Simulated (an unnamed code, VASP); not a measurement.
**Si (amorphous Si): VASP beside the unnamed code**

Wanted: the spread between two codes on one cell, functional and k mesh. Of the first pair: The structure shown is the start of the unnamed-code relaxation below; VASP solves that cell, so the two are compared at the walk's first step.

Program: the unnamed code. Level of theory: plane waves, with VASP 6.6.1 beside it; PBE. Results are calculated unless marked as measured.

### 1. The starting structure

The cell holds 169 atoms: 169 Si. Cell: a = 15.237 Å, b = 15.241 Å, c = 15.074 Å, α = 89.8°, β = 89.6°, γ = 87.0°. As first built, before any earlier steps moved the atoms or strained the cell (in the runner's words): 169 atoms (169 Si) placed at random at 2.26 g/cm^3, melted at 2500 K for 20 ps at fixed volume with the modified Tersoff potential (Kumagai, Izumi, Hara and Sakai, Comput. Mater. Sci. 39, 457 (2007)). Quenched from 2500 K to 300 K at 20 K/ps and fixed volume, held 5 ps. The density is a measured one.

### 2. The unnamed code: relaxation, PBE

The unnamed code runs on its default PAW (the set named soft_2) files.

The two programs are compared at the cell with which this relaxation starts, whose forces are those of its first step.

input.yaml reads:

```yaml
crystal:
  lattice:
    - [15.23166, 0.39911, 0.0478]
    - [0.39915, 15.23575, 0.02726]
    - [0.04807, 0.02774, 15.07424]
  atoms:
    - { symbol: Si, position: [0.94771, 0.86615, 0.33504] }
    - { symbol: Si, position: [0.31643, 0.97114, 0.30202] }
    - { symbol: Si, position: [0.15111, 0.48438, 0.68563] }
    - { symbol: Si, position: [0.72117, 0.79639, 0.49016] }
    - { symbol: Si, position: [0.43808, 0.63262, 0.84988] }
    - { symbol: Si, position: [0.49003, 0.39027, 0.92356] }
    - { symbol: Si, position: [0.60767, 0.01579, 0.47445] }
    - { symbol: Si, position: [0.52756, 0.45487, 0.37925] }
    - { symbol: Si, position: [0.25187, 0.8703, 0.64524] }
    - { symbol: Si, position: [0.19732, 0.264, 0.0388] }
    - { symbol: Si, position: [0.90762, 0.50795, 0.04856] }
    - { symbol: Si, position: [0.61834, 0.68692, 0.68893] }
    - { symbol: Si, position: [0.73747, 0.31241, 0.44951] }
    - { symbol: Si, position: [0.12876, 0.12572, 0.33281] }
    - { symbol: Si, position: [0.9422, 0.64988, 0.10112] }
    - { symbol: Si, position: [0.87412, 0.52744, 0.71106] }
    - { symbol: Si, position: [0.33362, 0.18486, 0.41697] }
    - { symbol: Si, position: [0.34658, 0.02941, 0.44259] }
    - { symbol: Si, position: [0.99164, 0.35355, 0.528] }
    - { symbol: Si, position: [0.47262, 0.74132, 0.95593] }
    - { symbol: Si, position: [0.90159, 0.47211, 0.30464] }
    - { symbol: Si, position: [0.56488, 0.99112, 0.87015] }
    - { symbol: Si, position: [0.77584, 0.43164, 0.88009] }
    - { symbol: Si, position: [0.64567, 0.58042, 0.00015] }
    - { symbol: Si, position: [0.75937, 0.51638, 0.33849] }
    - { symbol: Si, position: [0.93075, 0.49378, 0.56893] }
    - { symbol: Si, position: [0.37847, 0.24791, 0.71658] }
    - { symbol: Si, position: [0.84837, 0.68932, 0.88324] }
    - { symbol: Si, position: [0.13788, 0.88174, 0.45155] }
    - { symbol: Si, position: [0.18261, 0.17165, 0.84243] }
[... 133 atom lines left out ...]
    - { symbol: Si, position: [0.32146, 0.07314, 0.18516] }
    - { symbol: Si, position: [0.72336, 0.94395, 0.26075] }
    - { symbol: Si, position: [0.80086, 0.1669, 0.79398] }
    - { symbol: Si, position: [0.20749, 0.94517, 0.77807] }
    - { symbol: Si, position: [0.59335, 0.12385, 0.35961] }
    - { symbol: Si, position: [0.35893, 0.28201, 0.56343] }
kpoints:
  mp_grid: { grid: [1, 1, 1] }
hamiltonian:
  xc: pbe
scf:
  occupations: { method: gaussian, width: 0.025 }
output:
  forces: true
  eigenvalues: true
  stress: true
relax:
  f_tol: 0.05
  max_steps: 70
```

Launch:

```console
dft run input.yaml --threads 4 --pin off --max-ram 15872MiB --backend cpu --events-out ev --progress --plain --runs-dir out
```

Numbers of over 12 decimals in the logs are rounded to 6 here.

What it wrote:

```text
Warning: output.stress: scf.convergence.dr2_threshold = 1e-7 eV (the SCF's general default) is looser than the 1.08e-8 eV advised for a printed stress (1e-10 eV for each atom of the cell: 169, of which 108 are counted). What an SCF threshold leaves in a stress goes as its square root, and in the free energy as the threshold itself, and one threshold admits the most on a small cell: [figures from the program's tests c [...]
Engine: dft, aarch64-unknown-linux-gnu
Pseudopotentials: kind: paw
Pseudopotential: Si, paw, valence charge 4, recommended cutoff 420 eV (normal), Si.paw
Functional definition: PBE
  parameter kappa = 0.804
  parameter beta = 0.066725
  exchange = pbe_x(kappa = kappa, mu = beta*pi^2/3)
  correlation = pbe_c(beta = beta)
Crystal: 169 atoms, lattice volume = 3495.768 Å³
Basis set: ecut = 420 eV, 68311 PW (Γ), exchange–correlation on 216×216×216 points (8 copies of the dense FFT grid, shifted against one another)
Bands: 507, of which v1, the nominal top of the filled ones, is band 338 counted from 1 (337 counted from 0)
Symmetry: 1 space group operations
Space group: P1 (ITA 1), of the structure as read, at distance tolerance 1.5e-4 Å
k-points: 1
Non-local potential: Si, projectors of the file, l = 0: 2, l = 1: 2, l = 2: 2
PAW form: soft (Blöchl's): semilocal exchange-correlation on the pseudo side does not see the compensation charge
PAW one-centre angular grid: Si, 110 points (default); XC on 64 Gauss nodes
Initial density: superposition of atomic densities (neutral atoms: chi_scale 0, normalization atom), corrected by the library's trained network
Initial wavefunctions: pseudopotential atomic-orbital guess
Functional: x = pbe(κ = 0.804, μ = 0.219515), c = pbe(β = 0.066725)
SCF iter   1: F=—  HF=-107410.967652 eV  |F-HF|=—  |Δ(HF+E_count)|=         —  Δρ=3.53e-3  dr2=1.96e0  ethr=1.77e-3  ⟨swp⟩=6.0  Hψ=2348  notcnv=0  defer=81
preconditioner: auto → Resta (q_TF=auto, 2.075 Å⁻¹)  ε∞=5.7  [insulator: Δε(μ)=0.173 eV  Ē_g=7.559 eV  σ=0.025 eV  W_gap=1.00  n_scr=510 (ndim 8)  ℏωp=16.3 eV  f_vac=0.006  D(μ)=0.00/eV (n_scr^D=0)  ε∞_Penn≈5.7]
SCF iter   2: F=—  HF=-107410.775130 eV  |F-HF|=—  |Δ(HF+E_count)|=   1.93e-1  Δρ=1.82e-3  dr2=3.01e-1  ethr=2.89e-4  ⟨swp⟩=1.0  Hψ=584  notcnv=0  defer=132
SCF iter   3: F=—  HF=-107410.744518 eV  |F-HF|=—  |Δ(HF+E_count)|=   3.06e-2  Δρ=4.55e-4  dr2=1.20e-2  ethr=4.45e-5  ⟨swp⟩=4.0  Hψ=664  notcnv=0  defer=161
SCF iter   4: F=—  HF=-107410.750376 eV  |F-HF|=—  |Δ(HF+E_count)|=   5.86e-3  Δρ=1.35e-4  dr2=2.34e-3  ethr=1.78e-6  ⟨swp⟩=3.0  Hψ=845  notcnv=0  defer=161
SCF iter   5: F=—  HF=-107410.751543 eV  |F-HF|=—  |Δ(HF+E_count)|=   1.17e-3  Δρ=5.47e-5  dr2=4.64e-4  ethr=3.46e-7  ⟨swp⟩=2.0  Hψ=518  notcnv=0  defer=161
SCF iter   6: F=—  HF=-107410.751860 eV  |F-HF|=—  |Δ(HF+E_count)|=   3.17e-4  Δρ=1.92e-5  dr2=6.20e-5  ethr=6.87e-8  ⟨swp⟩=2.0  Hψ=518  notcnv=0  defer=161
SCF iter   7: F=-107410.751916 eV  HF=-107410.751913 eV  |F-HF|=2.31e-6  |Δ(HF+E_count)|=   5.30e-5  Δρ=6.45e-6  dr2=6.43e-6  ethr=9.17e-9  ⟨swp⟩=17.0  Hψ=3089  notcnv=0
SCF 1 converged in 7 iterations: F = -107410.751916 eV  dr2 = 6.43e-6
  greatest PAW one-centre occupation: 0.691 electrons in one spin orbital (limit 2), on the Si atom at site 159 (counted from 0), in its partial waves of l = 0
relax step   1: F+E_penalty+E_count = -107410.75191561 eV  Δ(F+E_penalty+E_count) = +0.000e0 eV  max|allowed force component| = 2.348e-1 eV/Å  Δτ_max = 0.0000 Å  (7 SCF iters, dr2 threshold 6.25e-5 eV, accepted)
Initial density: handed on by an earlier stage of this run
Initial wavefunctions: those handed on with the density
iter 1 solved again at ethr=4.10e-6 eV; its pass at ethr=3.10e-3 eV (dr2=2.77e-2 eV) is discarded
SCF iter   1: F=—  HF=-107410.853992 eV  |F-HF|=—  |Δ(HF+E_count)|=         —  Δρ=9.15e-4  dr2=3.23e-2  ethr=4.10e-6  ⟨swp⟩=4.0  Hψ=1428  notcnv=0  defer=161
[...]
- { symbol: Si, position: [0.790481, 0.837120, 0.623202] }
    - { symbol: Si, position: [0.670447, 0.047756, 0.619693] }
    - { symbol: Si, position: [0.706745, 0.189088, 0.671060] }
    - { symbol: Si, position: [0.660216, 0.974642, 0.994191] }
    - { symbol: Si, position: [0.017580, 0.090531, 0.628527] }
    - { symbol: Si, position: [0.252106, 0.131781, 0.978160] }
    - { symbol: Si, position: [0.288775, 0.630273, 0.899528] }
    - { symbol: Si, position: [0.623304, 0.368904, 0.176227] }
    - { symbol: Si, position: [0.589555, 0.034535, 0.225014] }
    - { symbol: Si, position: [0.944060, 0.233385, 0.613797] }
    - { symbol: Si, position: [0.771393, 0.319850, 0.136862] }
    - { symbol: Si, position: [0.995056, 0.036436, 0.776548] }
    - { symbol: Si, position: [0.467466, 0.966753, 0.518340] }
    - { symbol: Si, position: [0.465595, 0.811566, 0.503735] }
    - { symbol: Si, position: [0.362543, 0.469887, 0.519760] }
    - { symbol: Si, position: [0.921842, 0.666322, 0.745562] }
    - { symbol: Si, position: [0.410367, 0.851720, 0.258728] }
    - { symbol: Si, position: [0.455253, 0.965108, 0.673293] }
    - { symbol: Si, position: [0.793231, 0.934776, 0.922342] }
    - { symbol: Si, position: [0.066475, 0.566453, 0.573816] }
    - { symbol: Si, position: [0.132648, 0.483960, 0.945244] }
    - { symbol: Si, position: [0.620361, 0.366783, 0.555608] }
    - { symbol: Si, position: [0.306167, 0.774243, 0.178827] }
    - { symbol: Si, position: [0.622789, 0.734937, 0.980099] }
[...]
- { symbol: Si, position: [0.766173, 0.842618, 0.147887] }
    - { symbol: Si, position: [0.803262, 0.545111, 0.484737] }
    - { symbol: Si, position: [0.320414, 0.071861, 0.185259] }
    - { symbol: Si, position: [0.722893, 0.943792, 0.260802] }
    - { symbol: Si, position: [0.800006, 0.167808, 0.793706] }
    - { symbol: Si, position: [0.207025, 0.945961, 0.778383] }
    - { symbol: Si, position: [0.593052, 0.124223, 0.359984] }
    - { symbol: Si, position: [0.360367, 0.281682, 0.563590] }
```

Elapsed: 3.2 min, on 4 threads of Arm Neoverse V1, shared host; peak memory 4.5 GiB.

### 3. VASP: single point, PBE, start cell, pair 1

The same cell, functional, mesh and smearing now go to VASP, with its own data sets.

Lines of VASP's logs that name or quote its potential files are left out.

INCAR reads:

```
SYSTEM = Si
PREC = Accurate
ENCUT = 400
EDIFF = 1E-06
NELM = 120
ISMEAR = 0
SIGMA = 0.025
LREAL = Auto
ALGO = Normal
GGA = PE
NBANDS = 456
LORBIT = 11
LWAVE = .FALSE.
LCHARG = .FALSE.
ISIF = 2
LASPH = .TRUE.
GGA_COMPAT = .FALSE.
```

POSCAR reads:

```
Si
1.0
   15.2316600000      0.3991100000      0.0478000000
    0.3991500000     15.2357500000      0.0272600000
    0.0480700000      0.0277400000     15.0742400000
Si
169
Direct
    0.9477082767      0.8661513948      0.3350409876
    0.3164298451      0.9711390439      0.3020186360
    0.1511130117      0.4843785091      0.6856314242
    0.7211728373      0.7963884690      0.4901619179
    0.4380766638      0.6326228453      0.8498812966
    0.4900271532      0.3902732559      0.9235581929
    0.6076678261      0.0157926287      0.4744466700
    0.5275595124      0.4548726101      0.3792484946
    0.2518703058      0.8703002493      0.6452422288
    0.1973231068      0.2640021056      0.0387993861
    0.9076172399      0.5079509637      0.0485576157
    0.6183370632      0.6869175811      0.6889314563
    0.7374700863      0.3124098837      0.4495107307
    0.1287594233      0.1257226425      0.3328073654
    0.9421979123      0.6498829561      0.1011226523
    0.8741196192      0.5274374682      0.7110566859
    0.3336188773      0.1848601222      0.4169705226
    0.3465797694      0.0294110272      0.4425915829
    0.9916384800      0.3535487596      0.5279975602
    0.4726176193      0.7413193388      0.9559288238
    0.9015901150      0.4721077481      0.3046411849
    0.5648804789      0.9911171117      0.8701520515
    0.7758383232      0.4316388457      0.8800873844
    0.6456695536      0.5804179478      0.0001469263
    0.7593667065      0.5163801819      0.3384930682
    0.9307493979      0.4937824891      0.5689274994
    0.3784683666      0.2479084816      0.7165768375
    0.8483711339      0.6893198921      0.8832390223
    0.1378804505      0.8817383152      0.4515500037
    0.1826123648      0.1716521058      0.8424299927
[... 133 atom lines left out ...]
    0.3214623336      0.0731414496      0.1851596011
    0.7233609917      0.9439486878      0.2607488871
    0.8008592129      0.1668998264      0.7939816031
    0.2074910256      0.9451720191      0.7780701740
    0.5933483072      0.1238477364      0.3596109563
    0.3589268725      0.2820090373      0.5634284534
```

KPOINTS reads:

```
Automatic mesh
0
Gamma
1 1 1
0 0 0
```

The projector-augmented-wave data sets are Si (PBE family, release 64).

Launch:

```console
export OMP_NUM_THREADS=3
mpirun -np 1 vasp_gam
```

What it wrote:

```text
[banner, memory and clock lines left out]
running    1 mpi-ranks, on    1 nodes
[...]
Offloading initialized ...    1 GPUs detected
[...]
LDA part: xc-table for (Slater+PW92), standard interpolation
 POSCAR, INCAR and KPOINTS ok, starting setup
[...]
entering main loop
       N       E                     dE             d eps       ncg     rms          rms(c)
DAV:   1     0.288107700498E+04    0.28811E+04   -0.25036E+05   912   0.106E+03
DAV:   2    -0.528771263934E+03   -0.34098E+04   -0.31891E+04  1152   0.197E+02
DAV:   3    -0.881449084519E+03   -0.35268E+03   -0.34306E+03  1136   0.571E+01
DAV:   4    -0.892707990059E+03   -0.11259E+02   -0.11134E+02  1136   0.121E+01
[...]
DAV:  18    -0.875571057841E+03   -0.22966E-05   -0.16161E-06   696   0.166E-03    0.180E-03
DAV:  19    -0.875571058852E+03   -0.10110E-05   -0.93921E-07   680   0.132E-03    0.746E-04
DAV:  20    -0.875571059035E+03   -0.18297E-06   -0.17123E-07   560   0.571E-04
   1 F= -.87557106E+03 E0= -.87557087E+03  d E =-.371405E-03
```

From OUTCAR (step 3):

```text
  FREE ENERGIE OF THE ION-ELECTRON SYSTEM (eV)
  ---------------------------------------------------
  free  energy   TOTEN  =      -875.5710590350 eV

  energy  without entropy=     -875.5706876304  energy(sigma->0) =     -875.57087333
```

The run ends at a pressure of -0.06 GPa, with forces up to 0.26 eV/Å.

### 4. Comparison

Known differences besides the potentials themselves: the cutoff is 420 eV in the unnamed code and 400 eV in VASP (PREC = Accurate, projectors in real space). Total energies have different zeros and are not compared.

Forces on 10 of the 169 atoms, those with the largest forces and the largest differences (eV/Å; atoms numbered as in POSCAR):

```tsv
atom	unnamed code x, y, z	VASP x, y, z
Si4	-0.203, 0.007, 0.159	-0.205, 0.006, 0.159
Si6	0.021, 0.170, -0.128	0.024, 0.171, -0.122
Si36	-0.124, 0.217, 0.030	-0.119, 0.219, 0.026
Si89	-0.022, -0.060, -0.219	-0.021, -0.060, -0.217
Si100	0.076, -0.027, 0.009	0.073, -0.030, 0.016
Si105	0.224, -0.070, -0.074	0.223, -0.072, -0.073
Si116	-0.188, 0.097, 0.017	-0.185, 0.094, 0.019
Si137	-0.235, 0.019, -0.049	-0.234, 0.020, -0.047
Si160	-0.005, 0.053, -0.049	0.003, 0.059, -0.046
Si169	0.134, -0.066, -0.022	0.135, -0.059, -0.017
```

The forces differ by 2.4 meV/Å r.m.s., which is 2.8 % of the r.m.s. force of 0.083 eV/Å (both taken over all components).

### 5. The unnamed code: relaxation, PBE

This run makes the geometry at which the two programs are then compared.

The structure compared here is the end of the unnamed-code relaxation.

This is the run of step 2 again, met here at its other cell.

### 6. VASP: single point, PBE, relaxed atoms in a fixed cell, pair 2

The same cell, functional, mesh and smearing now go to VASP, with its own data sets.

Changes to INCAR since step 3:

```diff
@@ -2,3 +2,3 @@
 PREC = Accurate
-ENCUT = 400
+ENCUT = 500
 EDIFF = 1E-06
```

POSCAR reads:

```
Si
1.0
   15.2316600000      0.3991100000      0.0478000000
    0.3991500000     15.2357500000      0.0272600000
    0.0480700000      0.0277400000     15.0742400000
Si
169
Direct
    0.9471200000      0.8653500000      0.3346300000
    0.3153800000      0.9699500000      0.3020800000
    0.1517600000      0.4845900000      0.6857400000
    0.7199200000      0.7960900000      0.4909600000
    0.4385100000      0.6334800000      0.8498400000
    0.4905600000      0.3917900000      0.9226200000
    0.6063900000      0.0157000000      0.4747200000
    0.5275500000      0.4550400000      0.3794900000
    0.2513400000      0.8703800000      0.6455300000
    0.1985600000      0.2640300000      0.0389600000
    0.9081700000      0.5078300000      0.0487000000
    0.6188600000      0.6870000000      0.6893300000
    0.7381000000      0.3137100000      0.4496000000
    0.1288700000      0.1262400000      0.3331100000
    0.9423500000      0.6493400000      0.1008800000
    0.8748200000      0.5273500000      0.7111800000
    0.3336000000      0.1843300000      0.4169900000
    0.3456500000      0.0286400000      0.4421800000
    0.9926700000      0.3529700000      0.5288300000
    0.4720800000      0.7414400000      0.9561300000
    0.9025600000      0.4717100000      0.3049800000
    0.5637000000      0.9906900000      0.8704200000
    0.7775900000      0.4325500000      0.8803700000
    0.6462800000      0.5805500000      0.9999300000
    0.7593800000      0.5166600000      0.3380200000
    0.9320200000      0.4942500000      0.5689400000
    0.3781300000      0.2477700000      0.7170000000
    0.8490600000      0.6896000000      0.8835800000
    0.1373100000      0.8822500000      0.4516100000
    0.1817500000      0.1718700000      0.8429400000
[... 133 atom lines left out ...]
    0.3204100000      0.0718600000      0.1852600000
    0.7228900000      0.9437900000      0.2608000000
    0.8000100000      0.1678100000      0.7937100000
    0.2070300000      0.9459600000      0.7783800000
    0.5930500000      0.1242200000      0.3599800000
    0.3603700000      0.2816800000      0.5635900000
```

KPOINTS is that of step 3.

What it wrote:

```text
[... set-up lines as in an earlier step ...]
 entering main loop
       N       E                     dE             d eps       ncg     rms          rms(c)
DAV:   1     0.323346009607E+04    0.32335E+04   -0.28591E+05   912   0.126E+03
DAV:   2    -0.479135927146E+03   -0.37126E+04   -0.34826E+04  1152   0.212E+02
DAV:   3    -0.878981737558E+03   -0.39985E+03   -0.38821E+03  1136   0.612E+01
DAV:   4    -0.892687115132E+03   -0.13705E+02   -0.13540E+02  1128   0.133E+01
[...]
DAV:  18    -0.875703233737E+03   -0.21597E-05   -0.16373E-06   688   0.171E-03    0.214E-03
DAV:  19    -0.875703234840E+03   -0.11028E-05   -0.12305E-06   712   0.151E-03    0.813E-04
DAV:  20    -0.875703235108E+03   -0.26825E-06   -0.20237E-07   560   0.646E-04
   1 F= -.87570324E+03 E0= -.87570291E+03  d E =-.649370E-03
```

Hardware: 1 × NVIDIA H100 80GB HBM3 (shared with other runs) with 1 MPI rank × 3 threads of AMD EPYC 7R13 (Zen 3), shared host.

OUTCAR, selected parts (step 6):

```text
  FREE ENERGIE OF THE ION-ELECTRON SYSTEM (eV)
  ---------------------------------------------------
  free  energy   TOTEN  =      -875.7032351081 eV

  energy  without entropy=     -875.7025857386  energy(sigma->0) =     -875.70291042
```

The run ends at a pressure of -0.07 GPa, with forces up to 0.068 eV/Å.

### 7. Comparison

What differs besides the data sets and the points named for the pairs above, as far as they apply: the cutoff is 420 eV in the unnamed code and 500 eV in VASP (PREC = Accurate, projectors in real space). Total energies have different zeros and are not compared.

Compared:

```tsv
quantity	unnamed code	VASP	difference
pressure (GPa)	0.00	-0.07	+0.07
gap on the k mesh (eV)	0.096	0.097	-0.001
```

The largest component of a force difference here is 10 meV/Å. A gap on the mesh is an upper bound, since the band edges may lie between its points.

### 8. Outcome

* r.m.s. force difference (single point, PBE, start cell, pair 1): 2.4 meV/Å
* difference in gap on the k mesh (single point, PBE, relaxed atoms in a fixed cell, pair 2): -6.8e-4 eV

In words: The r.m.s. force difference is 2.4 meV/Å (single point, PBE, start cell, pair 1), within the 12 meV/Å picked in this series as the mark of a large difference. How closely two codes agree says nothing of how well the functional describes the real material.

[Lines on the potential files, build, host, timing and source positions are cut from VASP's logs without a mark.]

[Logs are printed without paths, hosts, clocks, repeated set-up lines and the standing remarks that a program may print on its own settings, such as how far it seeks lower states.]

[Hosts, paths, dates, database ids (printed as entryN), source tags and the programs' standing remarks are cut or masked in the printed files.]

[VASP runs that did not converge can be left out without a line of their own.]
